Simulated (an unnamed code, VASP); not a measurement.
# CsMnS2: VASP beside the unnamed code

Aim: how closely do two programs agree when they are given the same cell, functional and k mesh? The cell is taken from a series of runs on this material, whose earlier steps may have relaxed, scaled, displaced or heated it; both programs get it as it stands.

Method: plane waves, with VASP 6.6.1 beside it; HSE06, in the unnamed code.

## Step 1: Starting point

It takes space group I-4m2 (No. 119, tetragonal). Conventional cell: a = 3.957 Å, b = 3.957 Å, c = 14.567 Å, α = 90.00°, β = 90.00°, γ = 90.00°. Cs has 8 S at 3.61 Å and 4 Cs at 3.96 Å nearest. Mn has 4 S at 2.40 Å nearest. Nearest to S lie 2 Mn at 2.40 Å and 4 Cs at 3.61 Å. Nearest to S lie 2 Mn at 2.40 Å and 4 Cs at 3.61 Å. As first built, before any earlier steps moved the atoms or strained the cell (in the runner's words): invented: RbMnSe2 (I-4m2) with S for Se, Cs for Rb. Farther neighbours and most contacts between anions are not listed.

## Step 2: unnamed code: single point, HSE06

The unnamed code runs on its default PAW (the set named soft_2) files.

A single point takes one fixed geometry, so differences don't come from the geometry; what else differs is listed under the comparison.

Input file input.yaml:

```yaml
crystal:
  lattice:
    - [3.95698377, 0.0, 0.0]
    - [-1.978491885, 1.978491885, 7.283544527]
    - [0.0, -7.91396754, 0.0]
  atoms:
    - { symbol: Cs, position: [0.0, 0.0, 0.5] }
    - { symbol: Cs, position: [0.0, 0.0, 0.0] }
    - { symbol: Mn, position: [0.75, 0.5, 0.625], spin: 4.5 }
    - { symbol: Mn, position: [0.75, 0.5, 0.125], spin: 4.5 }
    - { symbol: S, position: [0.656581318, 0.313162636, 0.828290659] }
    - { symbol: S, position: [0.656581318, 0.313162636, 0.328290659] }
    - { symbol: S, position: [0.343418682, 0.686837364, 0.671709341] }
    - { symbol: S, position: [0.343418682, 0.686837364, 0.171709341] }
magnetization:
  spin_polarized: true
kpoints:
  mp_grid: { grid: [5, 5, 3] }
hamiltonian:
  xc: hse06
scf:
  occupations: { method: fermi_dirac, width: 0.05 }
output:
  eigenvalues: true
```

On the command line:

```
> dft run input.yaml --threads 4 --pin off --max-ram 8192MiB --backend cpu --events-out ev --progress --plain --runs-dir out
```

Numbers of over 12 decimals in the logs are rounded to 6 here.

What it wrote:

```text
Engine: dft, aarch64-unknown-linux-gnu
Pseudopotentials: kind: paw
Pseudopotential: Cs, paw, valence charge 9, recommended cutoff 420 eV (normal), Cs.paw
Pseudopotential: Mn, paw, valence charge 15, recommended cutoff 420 eV (normal), Mn.paw
Pseudopotential: S, paw, valence charge 6, recommended cutoff 420 eV (normal), S.paw
Functional definition: HSE06
  parameter a = 0.25
  parameter omega = 0.11/bohr
  exchange = pbe_x - a*pbe_x_sr(omega) + a*exact_x_sr(omega)
  correlation = pbe_c
Crystal: 8 atoms, lattice volume = 228.087 Å³
Basis set: ecut = 420 eV, 4453 PW (Γ)
Bands: 49, of which v1, the nominal top of the filled ones, is band 36 counted from 1 (35 counted from 0)
Symmetry: 4 space group operations
Space group: I-4m2 (ITA 119), of the structure as read, at distance tolerance 6.1e-5 Å
Magnetic group: BNS 119.315 (UNI 975), of the structure as read, at distance tolerance 6.1e-5 Å
k-points: 24 of 75 (time reversal used)
Non-local potential: Cs, projectors of the file, l = 0: 3, l = 1: 2, l = 2: 2, l = 3: 2
Non-local potential: Mn, projectors of the file, l = 0: 3, l = 1: 2, l = 2: 3, l = 3: 1
Non-local potential: S, projectors of the file, l = 0: 2, l = 1: 2, l = 2: 2
PAW form: soft (Blöchl's): semilocal exchange-correlation on the pseudo side does not see the compensation charge
PAW frozen core: Cs, regenerated for the run's functional, and the local potential with it (the file was generated under x = pbe(κ = 0.804, μ = 0.219515), c = pbe(β = 0.066725))
PAW frozen core: Mn, regenerated for the run's functional, and the local potential with it (the file was generated under x = pbe(κ = 0.804, μ = 0.219515), c = pbe(β = 0.066725))
PAW frozen core: S, regenerated for the run's functional, and the local potential with it (the file was generated under x = pbe(κ = 0.804, μ = 0.219515), c = pbe(β = 0.066725))
PAW one-centre angular grid: Cs, 194 points (default); XC on 96 Gauss nodes
PAW one-centre angular grid: Mn, 590 points (default); XC on 64 Gauss nodes
PAW one-centre angular grid: S, 110 points (default); XC on 64 Gauss nodes
Initial density: superposition of atomic densities (chi_scale 0.1, normalization cell, long waves kept (reshape's long-wave potential 0.09 eV rms))
Starting moments: Σ|m| = 9 μB on 2 of 8 sites
Initial wavefunctions: pseudopotential atomic-orbital guess
Functional: x = pbe(κ = 0.804, μ = 0.219515), c = pbe(β = 0.066725), warm-up for x = pbe(κ = 0.804, μ = 0.219515) + 0.25 (exact − pbe) at short range (hse, ω = 0.207870 Å⁻¹), c = pbe(β = 0.066725); HSE06 as pw.x's `hse` composes it (authors' and Libxc's form: `xc: wpbeh`)
iter 1 solved again at ethr=8.22e-3 eV; its pass at ethr=1.00e-1 eV (dr2=5.92e0 eV) is discarded
SCF iter   1: F=—  HF=-22754.019281 eV  |F-HF|=—  |Δ(HF+E_count)|=         —  Δρ=2.06e-2 (↑1.64e-2 ↓2.06e-2)  dr2=5.98e0  dr2_m=3.84e-1  M=8.000 μB ∫|m|=8.712 μB  β_m=0.30  ethr=8.22e-3  ⟨swp⟩=5.1  Hψ=12586  notcnv=0
preconditioner: auto → Kerker (q_TF=auto, 2.251 Å⁻¹)  [metal: Δε(μ)=0.012 eV  Ē_g=8.395 eV  σ=0.050 eV  W_gap=0.06  n_scr=46 (ndim 8)  ℏωp=17.7 eV  f_vac=0.000  D(μ)=5.80/eV (n_scr^D=42)]
spin=Collinear: Kerker preconditioning applied to the charge; magnetization (m = ρ↑ − ρ↓) channel mixes plain (no charge-response kernel on spin).
SCF iter   2: F=—  HF=-22753.964303 eV  |F-HF|=—  |Δ(HF+E_count)|=   5.50e-2  Δρ=1.51e-2 (↑1.37e-2 ↓1.51e-2)  dr2=4.58e0  dr2_m=2.29e-1  M=8.000 μB ∫|m|=8.707 μB  β_m=0.30  ethr=8.22e-3  ⟨swp⟩=2.0  Hψ=4705  notcnv=0
iter 3 solved again at ethr=5.52e-4 eV; its pass at ethr=6.36e-3 eV (dr2=3.98e-1 eV) is discarded
SCF iter   3: F=—  HF=-22753.085912 eV  |F-HF|=—  |Δ(HF+E_count)|=   8.78e-1  Δρ=1.15e-2 (↑8.24e-3 ↓1.15e-2)  dr2=4.13e-1  dr2_m=1.47e-1  M=8.000 μB ∫|m|=8.580 μB  β_m=0.30  ethr=5.52e-4  ⟨swp⟩=4.4  Hψ=11366  notcnv=0  defer=56
SCF iter   4: F=—  HF=-22753.148827 eV  |F-HF|=—  |Δ(HF+E_count)|=   6.29e-2  Δρ=8.14e-3 (↑8.14e-3 ↓7.71e-3)  dr2=2.86e-1  dr2_m=9.32e-2  M=8.000 μB ∫|m|=8.584 μB  β_m=0.30  ethr=5.52e-4  ⟨swp⟩=3.0  Hψ=4768  notcnv=0  defer=37
SCF iter   5: F=—  HF=-22753.162337 eV  |F-HF|=—  |Δ(HF+E_count)|=   1.35e-2  Δρ=6.67e-3 (↑6.67e-3 ↓5.64e-3)  dr2=9.52e-2  dr2_m=6.32e-2  M=8.000 μB ∫|m|=8.573 μB  β_m=0.30  ethr=3.97e-4  ⟨swp⟩=5.3  Hψ=6137  notcnv=0  defer=50
SCF iter   6: F=—  HF=-22753.160512 eV  |F-HF|=—  |Δ(HF+E_count)|=   1.83e-3  Δρ=5.01e-3 (↑5.01e-3 ↓3.81e-3)  dr2=1.89e-2  dr2_m=3.71e-2  M=8.000 μB ∫|m|=8.564 μB  β_m=0.30  ethr=1.32e-4  ⟨swp⟩=6.1  Hψ=6156  notcnv=0  defer=67
SCF iter   7: F=—  HF=-22753.190209 eV  |F-HF|=—  |Δ(HF+E_count)|=   2.97e-2  Δρ=3.49e-3 (↑2.58e-3 ↓3.49e-3)  dr2=1.27e-2  dr2_m=1.74e-2  M=8.000 μB ∫|m|=8.555 μB  β_m=0.30  ethr=2.63e-5  ⟨swp⟩=5.2  Hψ=7580  notcnv=0  defer=24
[...]
SCF iter   5: F=—  HF=-22764.610909 eV  |F-HF|=—  |Δ(HF+E_count)|=   1.78e-2  Δρ=2.08e-3 (↑2.08e-3 ↓2.97e-4)  dr2=2.03e-2  dr2_m=2.55e-3  M=8.000 μB ∫|m|=10.392 μB  β_m=0.91  ethr=1.24e-5  ⟨swp⟩=3.8  Hψ=5183  notcnv=0  defer=6
[...]
SCF iter  10: F=-22764.642121 eV  HF=-22764.642195 eV  |F-HF|=7.41e-5  |Δ(HF+E_count)|=   1.18e-5  Δρ=8.75e-5 (↑8.75e-5 ↓5.90e-5)  dr2=1.05e-4  dr2_m=1.74e-6  M=8.000 μB ∫|m|=10.635 μB  ethr=4.26e-7  ⟨swp⟩=3.8  Hψ=5007  notcnv=0  defer=6
SCF 2 stopped early in 10 iterations: F = -22764.642121 eV  dr2 = 1.05e-4
  greatest PAW one-centre occupation: 1.004 electrons in one spin orbital (limit 2), on the Mn atom at site 3 (counted from 0), in its partial waves of l = 1
hybrid outer 1: dexx = +6.869e-1 eV, tail = 1.62e-3 eV
Exchange kernel: α = 0.2500, screened, ω = 0.2079 Å⁻¹, Wigner–Seitz truncation, v(0) = 1046.2718 eV·Å³, q-mesh 5×5×3, nearest image of the exchange supercell L = 19.78 Å, pair-density grid 27×50×54, without the augmentation charges, whose exchange is taken in its separable form by FFT convolution over the k-point mesh (the finest that the files' search goes to), smooth part of the exact exchange by density-matrix convolution
Frozen-core exchange: fock
SCF iter   1: F=—  HF=-22764.638106 eV  |F-HF|=—  |Δ(HF+E_count)|=         —  Δρ=1.69e-4 (↑1.69e-4 ↓9.11e-5)  dr2=3.01e-5  dr2_m=2.84e-5  M=8.000 μB ∫|m|=10.632 μB  β_m=0.30  ethr=9.19e-6  ⟨swp⟩=5.4  Hψ=5834  notcnv=0
preconditioner: auto → Kerker (q_TF=auto, 2.251 Å⁻¹)  [metal: Δε(μ)=0.028 eV  Ē_g=10.664 eV  σ=0.050 eV  W_gap=0.14  n_scr=46 (ndim 8)  ℏωp=17.7 eV  f_vac=0.001  D(μ)=2.22/eV (n_scr^D=6)]
spin=Collinear: Kerker preconditioning applied to the charge; magnetization (m = ρ↑ − ρ↓) channel mixes plain (no charge-response kernel on spin).
SCF iter   2: F=—  HF=-22764.638164 eV  |F-HF|=—  |Δ(HF+E_count)|=   5.78e-5  Δρ=1.37e-4 (↑1.37e-4 ↓8.87e-5)  dr2=2.71e-5  dr2_m=1.99e-5  M=8.000 μB ∫|m|=10.629 μB  β_m=0.65  ethr=3.60e-8  ⟨swp⟩=4.5  Hψ=6997  notcnv=0  defer=1
SCF iter   3: F=—  HF=-22764.638175 eV  |F-HF|=—  |Δ(HF+E_count)|=   1.13e-5  Δρ=6.47e-5 (↑6.47e-5 ↓4.06e-5)  dr2=1.29e-5  dr2_m=4.04e-6  M=8.000 μB ∫|m|=10.627 μB  β_m=0.82  ethr=3.54e-8  ⟨swp⟩=3.1  Hψ=4473  notcnv=0  defer=6
SCF iter   4: F=—  HF=-22764.638177 eV  |F-HF|=—  |Δ(HF+E_count)|=   1.71e-6  Δρ=2.92e-5 (↑2.92e-5 ↓2.47e-5)  dr2=2.16e-6  dr2_m=1.05e-6  M=8.000 μB ∫|m|=10.626 μB  β_m=0.87  ethr=1.72e-8  ⟨swp⟩=4.0  Hψ=4797  notcnv=0  defer=23
SCF iter   5: F=—  HF=-22764.638178 eV  |F-HF|=—  |Δ(HF+E_count)|=   6.34e-7  Δρ=1.08e-5 (↑1.08e-5 ↓8.23e-6)  dr2=5.05e-7  dr2_m=1.09e-7  M=8.000 μB ∫|m|=10.625 μB  β_m=0.94  ethr=2.85e-9  ⟨swp⟩=5.0  Hψ=6008  notcnv=0  defer=12
iter 6 solved again at ethr=4.15e-11 eV; its pass at ethr=6.23e-10 eV (dr2=2.99e-8 eV) is discarded
SCF iter   6: F=-22764.638178 eV  HF=-22764.638178 eV  |F-HF|=1.06e-8  |Δ(HF+E_count)|=   5.18e-8  Δρ=2.87e-6 (↑2.87e-6 ↓1.64e-6)  dr2=3.36e-8  dr2_m=6.72e-9  M=8.000 μB ∫|m|=10.625 μB  ethr=4.15e-11  ⟨swp⟩=5.0  Hψ=12430  notcnv=0  defer=12
SCF 3 converged in 6 iterations: F = -22764.638178 eV  dr2 = 3.36e-8
hybrid outer 2: dexx = +4.536e-5 eV, tail = 1.96e-6 eV, Δε = 1.20e-2 eV (about 1.06e-3 eV left of the loop's levels)
Exchange kernel: α = 0.2500, screened, ω = 0.2079 Å⁻¹, Wigner–Seitz truncation, v(0) = 1046.2718 eV·Å³, q-mesh 5×5×3, nearest image of the exchange supercell L = 19.78 Å, pair-density grid 27×50×54, without the augmentation charges, whose exchange is taken in its separable form by FFT convolution over the k-point mesh (the finest that the files' search goes to), smooth part of the exact exchange by density-matrix convolution
Frozen-core exchange: fock
SCF iter   1: F=—  HF=-22764.638167 eV  |F-HF|=—  |Δ(HF+E_count)|=         —  Δρ=4.99e-6 (↑4.99e-6 ↓2.63e-6)  dr2=6.41e-8  dr2_m=1.86e-8  M=8.000 μB ∫|m|=10.625 μB  β_m=0.30  ethr=1.11e-8  ⟨swp⟩=7.8  Hψ=5336  notcnv=0
preconditioner: auto → Kerker (q_TF=auto, 2.251 Å⁻¹)  [metal: Δε(μ)=0.028 eV  Ē_g=10.663 eV  σ=0.050 eV  W_gap=0.14  n_scr=46 (ndim 8)  ℏωp=17.7 eV  f_vac=0.001  D(μ)=2.21/eV (n_scr^D=6)]
spin=Collinear: Kerker preconditioning applied to the charge; magnetization (m = ρ↑ − ρ↓) channel mixes plain (no charge-response kernel on spin).
SCF iter   2: F=-22764.638167 eV  HF=-22764.638167 eV  |F-HF|=2.19e-8  |Δ(HF+E_count)|=   1.47e-7  Δρ=5.57e-6 (↑5.57e-6 ↓2.41e-6)  dr2=5.31e-8  dr2_m=2.39e-8  M=8.000 μB ∫|m|=10.625 μB  ethr=6.74e-11  ⟨swp⟩=5.2  Hψ=6467  notcnv=0  defer=14
SCF 4 converged in 2 iterations: F = -22764.638167 eV  dr2 = 5.31e-8
hybrid outer 3: dexx = +8.832e-8 eV, tail = 2.37e-7 eV, Δε = 6.85e-4 eV (about 7.12e-4 eV left of the loop's levels)
this state was not tested for a lower state beside it, because the functional holds exact exchange (a hybrid, or Hartree-Fock), whose exchange loop this test does not read (fock_operator); the stability check (scf.self_checks: high) cannot read this state: a pseudopotential is PAW: the check reads norm-conserving sets alone
hybrid SCF converged: 3 outer / 18 inner (+19 warm-up), last move |dexx| = 8.83e-8 eV, tail = 2.37e-7 eV
Magnetization: 8.0000 μB (40.0000 up, 32.0000 down)
Absolute magnetization: 10.6239 μB (∫|ρ↑−ρ↓|, with the PAW one-centre terms)
Spin contamination: 1.3297 ħ² per cell (⟨S²⟩ above its minimum at these occupations)
Per-site moments (μB) at R_I (Å): [(0.0063212, 1.489092), (0.0063212, 1.489092), (4.159302, 0.990542), (4.159302, 0.990542), (-0.225006, 0.990542), (-0.225006, 0.990542), (-0.238849, 0.990542), (-0.238849, 0.990542)]
Free energy (F): -22764.638167 eV
Frozen-core exchange: fock
Harris-Foulkes:  -22764.638167 eV  (|F-HF|=2.19e-8)
Internal energy: -22764.619016 eV  (E = F + TS)
E sigma→0 (E₀):  -22764.628591 eV
Entropy (-TS):   -0.019151 eV (-2.394 meV/atom)
Fermi energy:    5.037910 eV
--- Per-component energies (eV) ---
  E_band       = -976.445015
  E_kinetic    = 1303.581646
  E_local      = -7390.731185  (includes V_loc(G=0)·N_el)
  E_nonlocal   = 675.345832
  E_hartree    = 3067.315753
  E_xc         = -768.752451
  E_vxc        = -708.632382  (∫ρ·V_xc dr)
  E_exx        = -209.309349  (= α·E_x^exact, valence–valence)
  E_paw        = -15138.015366  (= ΣΔE_a)
  E_vpaw       = -572.009221  (= ΣTr[D̂ρ^β])
  E_aug_tail   = -0.000016  (compensation charges beyond the density's cutoff)
  E_ewald      = -4302.971758
  E_core_change = -1.082121  (= ΣΔE_core)
  E_smearing   = -0.019151  (= −TS)
  E_closure    = 0.000000  (closes the sum)
  Σ components = -22764.638167   (vs F -22764.638167, Δ=0.00e0)
--- Band table (eV; the first three rows and the last of 48) ---
  k-point 0 ↑: bands = [... 32 lower, 2.3218, 3.8759, 3.8909, 4.3929, 4.5857, 4.7911, 5.2327, 5.5828, ... 9 higher]
  k-point 1 ↑: bands = [... 32 lower, 2.6288, 3.3587, 4.0792, 4.4648, 4.5226, 4.7537, 4.9575, 5.3284, ... 9 higher]
  k-point 2 ↑: bands = [... 32 lower, 2.3691, 3.9165, 3.9317, 4.4066, 4.5748, 4.7911, 4.9616, 5.5828, ... 9 higher]
  k-point 23 ↓: bands = [... 32 lower, 8.2438, 8.4176, 8.6212, 8.8233, 9.1263, 9.1674, 9.3454, 9.5259, ... 9 higher]
```

Elapsed: 9 min, on 4 threads of Arm Neoverse V1, shared host; peak memory 5.9 GiB.

(Part 1 of 2 ends here.)

[Lines on the potential files, build, host, timing and source positions are cut from VASP's logs without a mark.]

[Logs are printed without paths, hosts, clocks, repeated set-up lines and the standing remarks that a program may print on its own settings, such as how far it seeks lower states.]

[Hosts, paths, dates, database ids (printed as entryN), source tags and the programs' standing remarks are cut or masked in the printed files.]

[VASP runs that did not converge can be left out without a line of their own.]
